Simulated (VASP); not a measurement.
# CaMg3 (P-6m2) in VASP: single point with PBEsol

Aim: the single point of CaMg3 with PBEsol.

All numbers are computed with VASP 6.6.1; they aren't measurements. Logs are shortened: lines on timing, memory, paths and dates and some standing lists are left out, and cuts for length are marked.

## 1. The cell of the first run

It takes space group P-6m2 (No. 187, hexagonal). The conventional cell has a = 3.409 Å, b = 3.409 Å, c = 10.881 Å, α = 90.00°, β = 90.00°, γ = 120.00°. Within 4.5 Å of Ca (site symmetry -6m2) lie 6 Ca at 3.41 Å and 6 Mg at 3.49 Å. Mg (site symmetry -6m2) has 12 Mg at 3.23 to 3.41 Å within 4.2 Å. Mg (site symmetry 3m) has 9 Mg at 3.23 to 3.41 Å and 3 Ca at 3.49 Å within 4.2 Å.

## 2. Single point, PBEsol

File INCAR:

```
SYSTEM = CaMg3
PREC = Accurate
ENCUT = 520
EDIFF = 1E-7
ISMEAR = -1
SIGMA = 0.1
LREAL = .FALSE.
LASPH = .TRUE.
NELM = 80
ALGO = Normal
ISIF = 2
LWAVE = .FALSE.
LCHARG = .FALSE.
GGA = PS
NBANDS = 16
```

File KPOINTS:

```
regular mesh
0
G
  16 16 5
  0 0 0
```

File POSCAR:

```
CaMg3
1.0
    3.4090740000      0.0000000000      0.0000000000
   -1.7045370000      2.9523446874      0.0000000000
    0.0000000000      0.0000000000     10.8806750000
Ca Mg
1 3
Direct
    0.0000000000      0.0000000000      0.5000000000
    0.0000000000      0.0000000000      0.0000000000
    0.6666666667      0.3333333333      0.7645480000
    0.6666666667      0.3333333333      0.2354520000
```

Potentials or basis: VASP PAW PBE potentials, release 64 (Ca_sv, Mg).

Run with:

```sh
$ cat potpaw_PBE.64/Ca_sv/POTCAR potpaw_PBE.64/Mg/POTCAR > POTCAR
$ mpirun -np 1 vasp_std > vasp.out
```

OUTCAR:

```text
SYSTEM = CaMg3
   PREC = Accurate
   ENCUT = 520
   EDIFF = 1E-7
   ISMEAR = -1
   LREAL = .FALSE.
   LASPH = .TRUE.
   NELM = 80
   ISIF = 2
   GGA = PS

 ion  position               nearest neighbor table
   1  0.000  0.000  0.500-
   2  0.000  0.000  0.000-   3 3.23   4 3.23   3 3.23   4 3.23   3 3.23   4 3.23
   3  0.667  0.333  0.765-   2 3.23   2 3.23   2 3.23
   4  0.667  0.333  0.235-   2 3.23   2 3.23   2 3.23

  LATTYP: Found a hexagonal cell.
 ALAT       =     3.4090740000
 C/A-ratio  =     3.1916804974

  Lattice vectors:

 A1 = (   3.4090740000,   0.0000000000,   0.0000000000)
 A2 = (  -1.7045370000,   2.9523446874,   0.0000000000)
 A3 = (   0.0000000000,   0.0000000000,  10.8806750000)

Analysis of symmetry for initial positions (statically):
=====================================================================
 Subroutine PRICEL returns:
 Original cell was already a primitive cell.

 Routine SETGRP: Setting up the symmetry group for a
 hexagonal supercell.

 Subroutine GETGRP returns: Found 12 space group operations
 (whereof 12 operations were pure point group operations)
 out of a pool of 24 trial point group operations.

The static configuration has the point symmetry D_3h.

Analysis of symmetry for dynamics (positions and initial velocities):
=====================================================================
 Subroutine PRICEL returns:
 Original cell was already a primitive cell.

 Routine SETGRP: Setting up the symmetry group for a
 hexagonal supercell.

 Subroutine GETGRP returns: Found 12 space group operations
 (whereof 12 operations were pure point group operations)
 out of a pool of 24 trial point group operations.

The dynamic configuration has the point symmetry D_3h.

 Subroutine INISYM returns: Found 12 space group operations
 (whereof 12 operations are pure point group operations),
 and found     1 'primitive' translations

----------------------------------------------------------------------------------------

                                     Primitive cell

  volume of cell :     109.5114

  direct lattice vectors                    reciprocal lattice vectors
     3.409074000  0.000000000  0.000000000     0.293334788  0.169356919  0.000000000
    -1.704537000  2.952344687  0.000000000     0.000000000  0.338713838  0.000000000
     0.000000000  0.000000000 10.880675000     0.000000000  0.000000000  0.091906063

  length of vectors
     3.409074000  3.409074000 10.880675000     0.338713838  0.338713838  0.091906063

  position of ions in fractional coordinates (direct lattice)
     0.000000000  0.000000000  0.500000000
     0.000000000  0.000000000  0.000000000
     0.666666667  0.333333333  0.764548000
     0.666666667  0.333333333  0.235452000

  ion indices of the primitive-cell ions
   primitive index   ion index
                 1           1
                 2           2
                 3           3
                 4           4

----------------------------------------------------------------------------------------

 KPOINTS: regular mesh

Automatic generation of k-mesh.
 Grid dimensions read from file:
 generate k-points for:   16   16    5

 Generating k-lattice:

  Cartesian coordinates                     Fractional coordinates (reciprocal lattice)
     0.018333424  0.010584807  0.000000000     0.062500000 -0.000000000  0.000000000
     0.000000000  0.021169615  0.000000000     0.000000000  0.062500000  0.000000000
     0.000000000  0.000000000  0.018381213     0.000000000  0.000000000  0.200000000

  Length of vectors
     0.021169615  0.021169615  0.018381213

  Shift w.r.t. Gamma in fractional coordinates (k-lattice)
     0.000000000  0.000000000  0.000000000

 Subroutine IBZKPT returns following result:
 ===========================================

 Found     90 irreducible k-points:

 Following reciprocal coordinates:
            Coordinates               Weight
  0.000000  0.000000  0.000000      1.000000
  0.062500  0.000000  0.000000      6.000000
  0.125000  0.000000  0.000000      6.000000
  0.187500  0.000000  0.000000      6.000000
  0.250000  0.000000  0.000000      6.000000
  0.312500 -0.000000  0.000000      6.000000
[... 16 lines left out ...]
  0.187500  0.187500  0.000000      6.000000
  0.250000  0.187500  0.000000     12.000000
 [... further k-points ...]
   k-points           NKPTS =     90   k-points in BZ     NKDIM =     90   number of bands    NBANDS=     16
   number of dos      NEDOS =    301   number of ions     NIONS =      4
   total plane-waves  NPLWV =  65856
   dimension x,y,z NGX =    28 NGY =   28 NGZ =   84
   dimension x,y,z NGXF=    56 NGYF=   56 NGZF=  168
   ions per type =               1   3
   NGX,Y,Z   is equivalent  to a cutoff of  13.65, 13.65, 12.83 a.u.
   NGXF,Y,Z  is equivalent  to a cutoff of  27.31, 27.31, 25.67 a.u.
 SYSTEM =  CaMg3
   PREC   = accura    normal or accurate (medium, high low for compatibility)
   ISTART =      0    job   : 0-new  1-cont  2-samecut
   ICHARG =      2    charge: 1-file 2-atom 10-const
   ISPIN  =      1    spin polarized calculation?
   LNONCOLLINEAR =      F non collinear calculations
   LSORBIT =      F    spin-orbit coupling
   LASPH  =      T    aspherical Exc in radial PAW
   ENCUT  =  520.0 eV  38.22 Ry    6.18 a.u.   6.34  6.34 20.23*2*pi/ulx,y,z
   NELM   =     80;   NELMIN=  2; NELMDL= -5     # of ELM steps
   EDIFF  = 0.1E-06   stopping-criterion for ELM
   LREAL  =      F    real-space projection
   EDIFFG = 0.1E-05   stopping-criterion for IOM
   NSW    =      0    number of steps for IOM
   IBRION =     -1    ionic relax: 0-MD 1-quasi-New 2-CG
   NFREE  =      0    steps in history (QN), initial steepest desc. (CG)
   ISIF   =      2    stress and relaxation
   ISYM   =      2    0-nonsym 1-usesym 2-fastsym
   POTIM  = 0.5000    time-step for ionic-motion
   TEBEG  =    0.0;   TEEND  =   0.0 temperature during run
   PSTRESS=    0.0 pullay stress
   NELECT =      16.0000    total number of electrons
   NUPDOWN=      -1.0000    fix difference up-down
   EMIN   =  10.00;   EMAX   =-10.00  energy-range for DOS
   EFERMI =   0.00;   METHOD = LEGACY
   ISMEAR =    -1;   SIGMA  =   0.10  broadening in eV -4-tet -1-fermi 0-gaus
   EFERMI_NEDOS =   21; number of points for ismear=-14 and -15
   IALGO  =     38    algorithm
   IMIX   =      4    mixing-type and parameters
     AMIX     =   0.40;   BMIX     =  1.00
     AMIX_MAG =   1.60;   BMIX_MAG =  1.00
  volume/ion in A,a.u.               =      27.38       184.75
  Fermi-wavevector in a.u.,A,eV,Ry     =   0.862240  1.629398 10.115368  0.743459
  Thomas-Fermi vector in A             =   1.980013
   LORBIT       =      0    0 simple, 1 ext, 2 COOP (PROOUT), +10 PAW based schemes
   GGA     = PS    functional components
   LHFCALC =     F    Hartree Fock is set to
   AEXX    =    0.0000 exact exchange contribution
   IVDW    =     0    specifies the selected vdW correction
   LEPSILON=     F    determine dielectric tensor
   LRPA    =     F    only Hartree local field effects (RPA)
 non-spin polarized calculation
  energy-cutoff  :      520.00
  volume of cell :      109.51
 maximum number of plane-waves:      2971
 NGX is ok and might be reduce to    28
   NGX = 13   NGY = 13   NGZ = 41

 number of electron      16.0000003 magnetization

 Free energy of the ion-electron system (eV)
  ---------------------------------------------------
  ext. energy  EPLUGINS =         0.00000000
  ---------------------------------------------------
  free energy    TOTEN  =        -7.04704434 eV

  energy without entropy =       -6.95165162  energy(sigma->0) =       -6.99934798

 E-fermi :   2.2559     XC(G=0):  -8.3332

 val. band max:        2.2493044681   @ k =   0.3750   0.1250   0.4000
 cond. band min:       2.2676829922   @ k =   0.0625   0.0625   0.2000
 fundamental gap:      0.0183785241
 Fermi energy:         2.2558913013

 k-point     1 :       0.0000    0.0000    0.0000
  band No.  band energies     occupation
      1     -38.9387      2.00000
      2     -20.0036      2.00000
      3     -19.8633      2.00000
      4     -19.8633      2.00000
      5      -3.8310      2.00000
      6      -2.5393      2.00000
[... 8 lines left out ...]
     15       7.6602      0.00000
     16       9.9563      0.00000

 k-point     2 :       0.0625    0.0000    0.0000
  band No.  band energies     occupation
      1     -38.9366      2.00000
      2     -20.0010      2.00000
      3     -19.8801      2.00000
      4     -19.8670      2.00000
      5      -3.7627      2.00000
      6      -2.4754      2.00000
[... 8 lines left out ...]
     15       7.8775      0.00000
     16       9.8946      0.00000

 k-point     3 :       0.1250    0.0000    0.0000
  band No.  band energies     occupation
      1     -38.9306      2.00000
      2     -19.9934      2.00000
      3     -19.9276      2.00000
      4     -19.8776      2.00000
      5      -3.5584      2.00000
      6      -2.2842      2.00000
[... 8 lines left out ...]
     15       8.2806      0.00000
     16       8.8290      0.00000

 k-point     4 :       0.1875    0.0000    0.0000
  band No.  band energies     occupation
      1     -38.9216      2.00000
      2     -19.9980      2.00000
      3     -19.9822      2.00000
      4     -19.8935      2.00000
      5      -3.2195      2.00000
      6      -1.9669      2.00000
[... 8 lines left out ...]
     15       7.2504      0.00000
     16       8.3755      0.00000
[... 324 lines left out ...]
 k-point    22 :       0.4375    0.1250    0.0000
  band No.  band energies     occupation
      1     -38.8809      2.00000
      2     -20.2674      2.00000
      3     -20.0007      2.00000
      4     -19.9314      2.00000
      5       0.4869      2.00000
      6       0.6658      2.00000
[... 8 lines left out ...]
     15       6.1111      0.00000
     16       6.1319      0.00000

 k-point    23 :       0.1875    0.1875    0.0000
  band No.  band energies     occupation
      1     -38.8977      2.00000
      2     -20.1477      2.00000
      3     -19.9672      2.00000
      4     -19.9524      2.00000
      5      -2.0147      2.00000
      6      -0.8403      2.00000
[... 8 lines left out ...]
     15       5.8146      0.00000
     16       6.8655      0.00000

 k-point    24 :       0.2500    0.1875    0.0000
  band No.  band energies     occupation
      1     -38.8893      2.00000
      2     -20.1920      2.00000
      3     -20.0005      2.00000
      4     -19.9419      2.00000
      5      -1.3547      2.00000
      6      -0.2268      2.00000
[... 8 lines left out ...]
     15       5.8364      0.00000
     16       6.3486      0.00000

 [... further k-points ...]
[... 5 lines left out ...]
  --------------------------------------------------------------------------------------
  -------------------------------------------------------------------------------------
  Total       -0.0888114     -0.0888114     -1.0033607      0.0000000      0.0000000      0.0000000
  in kB       -1.2993318     -1.2993318    -14.6794012      0.0000000      0.0000000      0.0000000
  external PRESSURE =      -5.7593550 kB  Pullay stress =       0.0000000 kB

 VOLUME and BASIS-vectors are now :
 -----------------------------------------------------------------------------
  energy-cutoff  :      520.00
  volume of cell :      109.51
      direct lattice vectors                 reciprocal lattice vectors
     3.409074000  0.000000000  0.000000000     0.293334788  0.169356919  0.000000000
    -1.704537000  2.952344687  0.000000000     0.000000000  0.338713838  0.000000000
     0.000000000  0.000000000 10.880675000     0.000000000  0.000000000  0.091906063

 POSITION                                       TOTAL-FORCE (eV/Angst)
 -----------------------------------------------------------------------------------
      0.00000      0.00000      5.44034         0.000000      0.000000      0.000000
      0.00000      0.00000      0.00000         0.000000      0.000000      0.000000
      1.70454      0.98411      8.31880        -0.000000      0.000000     -0.004002
      1.70454      0.98411      2.56188        -0.000000      0.000000      0.004002
 -----------------------------------------------------------------------------------
    total drift:                                0.000000     -0.000000      0.000000

  FREE ENERGIE OF THE ION-ELECTRON SYSTEM (eV)
  ---------------------------------------------------
  free  energy   TOTEN  =        -7.0470443424 eV

  energy  without entropy=       -6.9516516237  energy(sigma->0) =       -6.99934798
```

Wall time 2 min (1 thread of Intel Xeon Platinum 8375C at 2.90GHz (Ice Lake), shared host); peak memory 0.35 GiB.

What came out:

```
Free energy            : -7.0470 eV
Pressure               : -0.6 GPa
Largest force          : 0.004 eV/Å
Band gap on the k mesh : zero (bands 8 and 9 overlap by 1.44 eV)
```

Forces in eV/Å, atoms in the order of the input:
```
Ca   0.000  0.000  0.000
Mg   0.000  0.000  0.000
Mg   0.000  0.000 -0.004
Mg   0.000  0.000  0.004
```

Stress tensor (GPa, compression positive):
```
-0.13  0.00  0.00
 0.00 -0.13  0.00
 0.00  0.00 -1.47
```

Caveat: the PAW data sets were made with another functional, which shifts forces and pressure a little.
